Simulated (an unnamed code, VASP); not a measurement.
# CaCl2 (Hydrophilite): VASP beside the unnamed code, part 2 of 2

Aim: how closely do two programs agree when they are given the same cell, functional and k mesh? The cell is taken from a series of runs on this material, whose earlier steps may have relaxed, scaled, displaced or heated it; both programs get it as it stands.

VASP 6.6.1 and the unnamed code, in part a development build.

So far. Step 2 (VASP: single point, HSE06): The run ends at a pressure of 0.85 GPa, with forces up to 0.041 eV/Å.

### Step 3. The unnamed code: single point, HSE06

Level of this step: the unnamed code beside VASP: Kohn-Sham DFT, plane waves, HSE06 (unnamed code).

The unnamed code runs on its PAW soft_1 files.

The same cell, functional and mesh now go to the unnamed code, which takes its cutoff from its data sets.

File input.yaml:

```yaml
crystal:
  lattice:
    - [6.24, 0.0, 0.0]
    - [0.0, 6.43, 0.0]
    - [0.0, 0.0, 4.2]
  atoms:
    - { symbol: Ca, position: [0.5, 0.5, 0.5] }
    - { symbol: Ca, position: [0.0, 0.0, 0.0] }
    - { symbol: Cl, position: [0.2129986645, 0.8216100956, 0.5] }
    - { symbol: Cl, position: [0.7870013355, 0.1783899044, 0.5] }
    - { symbol: Cl, position: [0.7129986645, 0.6783899044, 0.0] }
    - { symbol: Cl, position: [0.2870013355, 0.3216100956, 0.0] }
kpoints:
  mp_grid: { grid: [3, 2, 3] }
scf:
  occupations: { method: fixed }
hamiltonian:
  xc: hse06
  pseudopotentials: { kind: paw, paw: { folder: soft_1 } }
output:
  efg: { quadrupole_moments_barn: { Ca: -0.0408, Cl: -0.08112 } }
```

Command:

```
> dft run input.yaml --threads 4 --pin off --max-ram 8192MiB --backend cpu --events-out ev --progress --plain --runs-dir out
```

Numbers of over 12 decimals in the logs are rounded to 6 here.

What it wrote:

```text
Engine: dft (development build), aarch64-unknown-linux-gnu
Pseudopotentials: kind: paw
Pseudopotential: Ca, paw, valence charge 10, recommended cutoff 420 eV (normal), soft_1/Ca.paw
Pseudopotential: Cl, paw, valence charge 7, recommended cutoff 420 eV (normal), soft_1/Cl.paw
Functional definition: HSE06
  parameter a = 0.25
  parameter omega = 0.11/bohr
  exchange = pbe_x - a*pbe_x_sr(omega) + a*exact_x_sr(omega)
  correlation = pbe_c
davidson cushion auto → on  (no smearing: the cushion is to keep the highest requested band from converging to the state above it; pin scf.eigensolver.cushion to override)
Crystal: 6 atoms, lattice volume = 168.517 Å³
Basis set: ecut = 420 eV, 3295 PW (Γ)
Bands: 30, of which v1, the nominal top of the filled ones, is band 24 counted from 1 (23 counted from 0)
Symmetry: 8 space group operations
Space group: Pnnm (ITA 58), of the structure as read, at distance tolerance 5.5e-5 Å
k-points: 8 of 18
Non-local potential: Ca, projectors of the file, l = 0: 3, l = 1: 2, l = 2: 2
Non-local potential: Cl, projectors of the file, l = 0: 2, l = 1: 2, l = 2: 1
PAW form: soft (Blöchl's): semilocal exchange-correlation on the pseudo side does not see the compensation charge
PAW frozen core: Ca, regenerated for the run's functional, and the local potential with it (the file was generated under x = pbe(κ = 0.804, μ = 0.219515), c = pbe(β = 0.066725))
PAW frozen core: Cl, regenerated for the run's functional, and the local potential with it (the file was generated under x = pbe(κ = 0.804, μ = 0.219515), c = pbe(β = 0.066725))
PAW one-centre angular grid: Ca, 110 points (default); XC on 64 Gauss nodes
PAW one-centre angular grid: Cl, 110 points (default); XC on 64 Gauss nodes
Initial density: superposition of atomic densities (chi_scale 0.1, normalization cell, long waves kept (reshape's long-wave potential 0.00 eV rms))
Initial wavefunctions: pseudopotential atomic-orbital guess
Functional: x = pbe(κ = 0.804, μ = 0.219515), c = pbe(β = 0.066725), warm-up for x = pbe(κ = 0.804, μ = 0.219515) + 0.25 (exact − pbe) at short range (hse, ω = 0.207870 Å⁻¹), c = pbe(β = 0.066725); HSE06 as pw.x's `hse` composes it (authors' and Libxc's form: `xc: wpbeh`)
iter 1 solved again at ethr=1.86e-2 eV; its pass at ethr=1.00e-1 eV (dr2=8.94e0 eV) is discarded
SCF iter   1: F=—  HF=-7969.599438 eV  |F-HF|=—  |Δ(HF+E_count)|=         —  Δρ=5.58e-2  dr2=9.60e0  ethr=1.86e-2  ⟨swp⟩=4.0  Hψ=1438  notcnv=0
preconditioner: auto → none  [insulator: Δε(μ)=2.636 eV  Ē_g=7.735 eV  n_scr=34 (ndim 8)  ℏωp=16.2 eV  f_vac=0.013]
iter 2 solved again at ethr=1.75e-3 eV; its pass at ethr=1.86e-2 eV (dr2=8.39e-1 eV) is discarded
SCF iter   2: F=—  HF=-7966.375774 eV  |F-HF|=—  |Δ(HF+E_count)|=    3.22e0  Δρ=1.89e-2  dr2=8.53e-1  ethr=1.75e-3  ⟨swp⟩=4.0  Hψ=1328  notcnv=0  defer=7
SCF iter   3: F=—  HF=-7966.144307 eV  |F-HF|=—  |Δ(HF+E_count)|=   2.31e-1  Δρ=6.20e-3  dr2=5.31e-2  ethr=1.75e-3  ⟨swp⟩=4.5  Hψ=722  notcnv=0  defer=1
SCF iter   4: F=—  HF=-7966.167442 eV  |F-HF|=—  |Δ(HF+E_count)|=   2.31e-2  Δρ=1.88e-3  dr2=3.77e-3  ethr=1.11e-4  ⟨swp⟩=3.2  Hψ=693  notcnv=0
SCF iter   5: F=-7966.171610 eV  HF=-7966.171583 eV  |F-HF|=2.75e-5  |Δ(HF+E_count)|=   4.14e-3  Δρ=1.57e-4  dr2=3.99e-5  ethr=7.85e-6  ⟨swp⟩=5.0  Hψ=711  notcnv=0
SCF 1 stopped early in 5 iterations: F = -7966.171610 eV  dr2 = 3.99e-5
  greatest PAW one-centre occupation: 0.995 electrons in one spin orbital (limit 2), on the Ca atom at site 1 (counted from 0), in its partial waves of l = 0
Initial density: handed on by an earlier stage of this run
Initial wavefunctions: those handed on with the density
Functional: x = pbe(κ = 0.804, μ = 0.219515) + 0.25 (exact − pbe) at short range (hse, ω = 0.207870 Å⁻¹), c = pbe(β = 0.066725); HSE06 as pw.x's `hse` composes it (authors' and Libxc's form: `xc: wpbeh`)
Exchange kernel: α = 0.2500, screened, ω = 0.2079 Å⁻¹, Wigner–Seitz truncation, v(0) = 1011.5159 eV·Å³, q-mesh 3×2×3, nearest image of the exchange supercell L = 12.60 Å, pair-density grid 30×32×24, without the augmentation charges, whose exchange is taken in its separable form by FFT convolution over the k-point mesh (sized by the pseudopotential files, 45×45×30 at the most), smooth part of the exact exchange by density-matrix convolution
Frozen-core exchange: fock
iter 1 solved again at ethr=2.26e-5 eV; its pass at ethr=1.00e-1 eV (dr2=1.09e-2 eV) is discarded
SCF iter   1: F=—  HF=-7970.954464 eV  |F-HF|=—  |Δ(HF+E_count)|=         —  Δρ=3.32e-3  dr2=2.31e-2  ethr=2.26e-5  ⟨swp⟩=7.4  Hψ=1524  notcnv=0
eigensolver tolerance schedule calibrated: the retry pair's looser diagonalisation under-reported the residual by θ = 0.53 (0.15/decade); ethr = c·dr2/N_el runs at the constant in force after the calibration composes with the one it found (an armed cap, an earlier calibration), c = 4.7e-2
preconditioner: auto → none  [insulator: Δε(μ)=6.976 eV  Ē_g=12.697 eV  n_scr=34 (ndim 8)  ℏωp=16.2 eV  f_vac=0.082]
SCF iter   2: F=—  HF=-7970.943973 eV  |F-HF|=—  |Δ(HF+E_count)|=   1.05e-2  Δρ=1.49e-3  dr2=2.36e-3  ethr=2.26e-5  ⟨swp⟩=4.8  Hψ=793  notcnv=0  defer=12
[...]
SCF 2 stopped early in 4 iterations: F = -7970.943014 eV  dr2 = 2.26e-6
[...]
Frozen-core exchange: fock
[...]
preconditioner: auto → none  [insulator: Δε(μ)=6.950 eV  Ē_g=12.573 eV  n_scr=34 (ndim 8)  ℏωp=16.2 eV  f_vac=0.088]
[...]
SCF iter   3: F=—  HF=-7970.955227 eV  |F-HF|=—  |Δ(HF+E_count)|=   1.08e-5  Δρ=5.54e-5  dr2=3.70e-6  ethr=7.13e-8  ⟨swp⟩=3.5  Hψ=583  notcnv=0
SCF iter   4: F=-7970.955227 eV  HF=-7970.955227 eV  |F-HF|=3.28e-9  |Δ(HF+E_count)|=   6.73e-7  Δρ=4.85e-6  dr2=2.36e-8  ethr=7.70e-9  ⟨swp⟩=4.6  Hψ=670  notcnv=0
SCF 3 converged in 4 iterations: F = -7970.955227 eV  dr2 = 2.36e-8
hybrid outer 2: dexx = +2.534e-4 eV
Exchange kernel: α = 0.2500, screened, ω = 0.2079 Å⁻¹, Wigner–Seitz truncation, v(0) = 1011.5159 eV·Å³, q-mesh 3×2×3, nearest image of the exchange supercell L = 12.60 Å, pair-density grid 30×32×24, without the augmentation charges, whose exchange is taken in its separable form by FFT convolution over the k-point mesh (sized by the pseudopotential files, 45×45×30 at the most), smooth part of the exact exchange by density-matrix convolution
Frozen-core exchange: fock
SCF iter   1: F=—  HF=-7970.955531 eV  |F-HF|=—  |Δ(HF+E_count)|=         —  Δρ=6.40e-5  dr2=1.31e-5  ethr=1.06e-7  ⟨swp⟩=5.8  Hψ=852  notcnv=0
preconditioner: auto → none  [insulator: Δε(μ)=6.945 eV  Ē_g=12.557 eV  n_scr=34 (ndim 8)  ℏωp=16.2 eV  f_vac=0.089]
iter 2 solved again at ethr=1.62e-9 eV; its pass at ethr=2.73e-8 eV (dr2=7.80e-7 eV) is discarded
SCF iter   2: F=—  HF=-7970.955525 eV  |F-HF|=—  |Δ(HF+E_count)|=   5.55e-6  Δρ=2.65e-5  dr2=7.68e-7  ethr=1.62e-9  ⟨swp⟩=2.9  Hψ=1274  notcnv=0
SCF iter   3: F=—  HF=-7970.955525 eV  |F-HF|=—  |Δ(HF+E_count)|=   2.66e-7  Δρ=1.01e-5  dr2=1.09e-7  ethr=1.60e-9  ⟨swp⟩=3.2  Hψ=578  notcnv=0
SCF iter   4: F=-7970.955525 eV  HF=-7970.955525 eV  |F-HF|=4.18e-11  |Δ(HF+E_count)|=   3.17e-8  Δρ=8.11e-7  dr2=5.13e-10  ethr=2.28e-10  ⟨swp⟩=4.5  Hψ=657  notcnv=0
SCF 4 converged in 4 iterations: F = -7970.955525 eV  dr2 = 5.13e-10
hybrid outer 3: dexx = +8.124e-6 eV, Δε = 4.12e-3 eV (about 8.99e-4 eV left of the loop's levels)
Exchange kernel: α = 0.2500, screened, ω = 0.2079 Å⁻¹, Wigner–Seitz truncation, v(0) = 1011.5159 eV·Å³, q-mesh 3×2×3, nearest image of the exchange supercell L = 12.60 Å, pair-density grid 30×32×24, without the augmentation charges, whose exchange is taken in its separable form by FFT convolution over the k-point mesh (sized by the pseudopotential files, 45×45×30 at the most), smooth part of the exact exchange by density-matrix convolution
Frozen-core exchange: fock
SCF iter   1: F=—  HF=-7970.955534 eV  |F-HF|=—  |Δ(HF+E_count)|=         —  Δρ=1.20e-5  dr2=4.22e-7  ethr=3.39e-9  ⟨swp⟩=6.8  Hψ=842  notcnv=0
preconditioner: auto → none  [insulator: Δε(μ)=6.944 eV  Ē_g=12.553 eV  n_scr=34 (ndim 8)  ℏωp=16.2 eV  f_vac=0.089]
iter 2 solved again at ethr=5.51e-11 eV; its pass at ethr=8.80e-10 eV (dr2=2.64e-8 eV) is discarded
SCF iter   2: F=-7970.955534 eV  HF=-7970.955534 eV  |F-HF|=1.34e-8  |Δ(HF+E_count)|=   1.82e-7  Δρ=4.84e-6  dr2=2.62e-8  ethr=5.51e-11  ⟨swp⟩=3.0  Hψ=1271  notcnv=0
SCF 5 converged in 2 iterations: F = -7970.955534 eV  dr2 = 2.62e-8
hybrid outer 4: dexx = +3.002e-7 eV, Δε = 6.60e-4 eV (about 1.85e-4 eV left of the loop's levels)
hybrid SCF converged: 4 outer / 14 inner (+5 warm-up), |dexx| = 3.00e-7 eV, tail = 7.14e-8 eV
Stability not checked: this state was not tested for a lower state beside it, because the functional holds exact exchange (a hybrid, or Hartree-Fock), whose exchange loop this test does not read (fock_operator; see scf.lower_state_search)
Free energy (F): -7970.955535 eV
Frozen-core exchange: fock
Harris-Foulkes:  -7970.955535 eV  (|F-HF|=1.34e-8)
Internal energy: -7970.955535 eV  (E = F + TS)
E sigma→0 (E₀):  -7970.955535 eV
Fermi energy:    0.777281 eV
--- Per-component energies (eV) ---
  E_band       = -515.955066
  E_kinetic    = 1121.533008
  E_local      = -2787.613654  (includes V_loc(G=0)·N_el)
  E_nonlocal   = 303.631929
  E_hartree    = 935.365984
  E_xc         = -552.222883
  E_vxc        = -627.223704  (∫ρ·V_xc dr)
  E_exx        = -119.034999  (= α·E_x^exact, valence–valence)
  E_paw        = -4389.859181  (= ΣΔE_a)
  E_vpaw       = -158.949001  (= ΣTr[D̂ρ^β])
  E_aug_tail   = 0.000433  (compensation charges beyond the density's cutoff)
  E_ewald      = -2481.992339
  E_core_change = -0.763831  (= ΣΔE_core)
  E_smearing   = -0.000000  (= −TS)
  E_closure    = -0.000000  (closes the sum)
  Σ components = -7970.955535   (vs F -7970.955535, Δ=0.00e0)
--- PAW observables at the nuclei: V_zz in 10²¹ V/m², potentials from the cell's mean, atoms counted from 1 ---
  atom   1  Ca V_zz =    +0.931045   η = 0.9963   by run symmetry: allowed   C_q = -0.9185 MHz
            electrostatic potential = -2209.852198 V   contact ρ = 41644.065894 e/Å³
  atom   2  Ca V_zz =    +0.931045   η = 0.9963   by run symmetry: allowed   C_q = -0.9185 MHz
            electrostatic potential = -2209.852198 V   contact ρ = 41644.065894 e/Å³
  atom   3  Cl V_zz =    -4.974582   η = 0.3760   by run symmetry: allowed   C_q = +9.7575 MHz
            electrostatic potential = -1772.961697 V   contact ρ = 24263.382397 e/Å³
  atom   4  Cl V_zz =    -4.974582   η = 0.3760   by run symmetry: allowed   C_q = +9.7575 MHz
            electrostatic potential = -1772.961697 V   contact ρ = 24263.382397 e/Å³
  atom   5  Cl V_zz =    -4.974582   η = 0.3760   by run symmetry: allowed   C_q = +9.7575 MHz
            electrostatic potential = -1772.961697 V   contact ρ = 24263.382397 e/Å³
  atom   6  Cl V_zz =    -4.974582   η = 0.3760   by run symmetry: allowed   C_q = +9.7575 MHz
            electrostatic potential = -1772.961697 V   contact ρ = 24263.382397 e/Å³
--- Band table (eV; the first three rows and the last of 8) ---
  k-point 0: bands = [... 20 lower, 0.2969, 0.5834, 0.6228, 0.7773, 7.7206, 7.7763]
  k-point 1: bands = [... 20 lower, -0.2193, 0.2292, 0.2604, 0.3646, 8.7340, 8.7578]
  k-point 2: bands = [... 20 lower, -0.0619, -0.0619, 0.4633, 0.4633, 8.2269, 8.2269]
  k-point 7: bands = [... 20 lower, 0.1817, 0.1817, 0.3653, 0.3653, 8.5491, 8.5491]
  guard bands above this table: 4 of the run's 30 bands. The solve was not asked for them (output.publish_guard_bands: true or output.eigenvalues: true publishes all)
fft plans: ranked — 6 lengths (probe disabled); 18 noted on the structural route
```

The job ended after 17 s (4 threads of Arm Neoverse V1, shared host; peak memory 1.3 GiB).

### Step 4. Differences

Known differences besides the potentials themselves: exact exchange at q = 0 is treated differently, which shows on coarse meshes; VASP keeps PBE cores, the unnamed code makes them for the functional; fixed occupations in the unnamed code, narrow Gaussian smearing in VASP; the cutoff is 420 eV in the unnamed code and 400 eV in VASP; VASP takes a coarser grid for exact exchange (PRECFOCK = Fast). Total energies have different zeros and are not compared.

The two programs side by side:

```tsv
quantity	unnamed code	VASP	difference
gap on the k mesh (eV)	6.943	6.946	-0.003
```

A gap on the mesh is an upper bound, since the band edges may lie between its points.

### Step 5. Outcome

- difference in gap on the k mesh (single point, HSE06): -0.0026 eV

**Reading.** The difference in gap on the k mesh is -0.0026 eV (single point, HSE06), within the 0.08 eV picked in this series as the mark of a large difference. How closely two codes agree says nothing of how well the functional describes the real material.

[Lines on the potential files, build, host, timing and source positions are cut from VASP's logs without a mark.]

[Logs are printed without paths, hosts, clocks, repeated set-up lines and the standing remarks that a program may print on its own settings, such as how far it seeks lower states.]

[Hosts, paths, dates, database ids (printed as entryN), source tags and the programs' standing remarks are cut or masked in the printed files.]

[VASP runs that did not converge can be left out without a line of their own.]
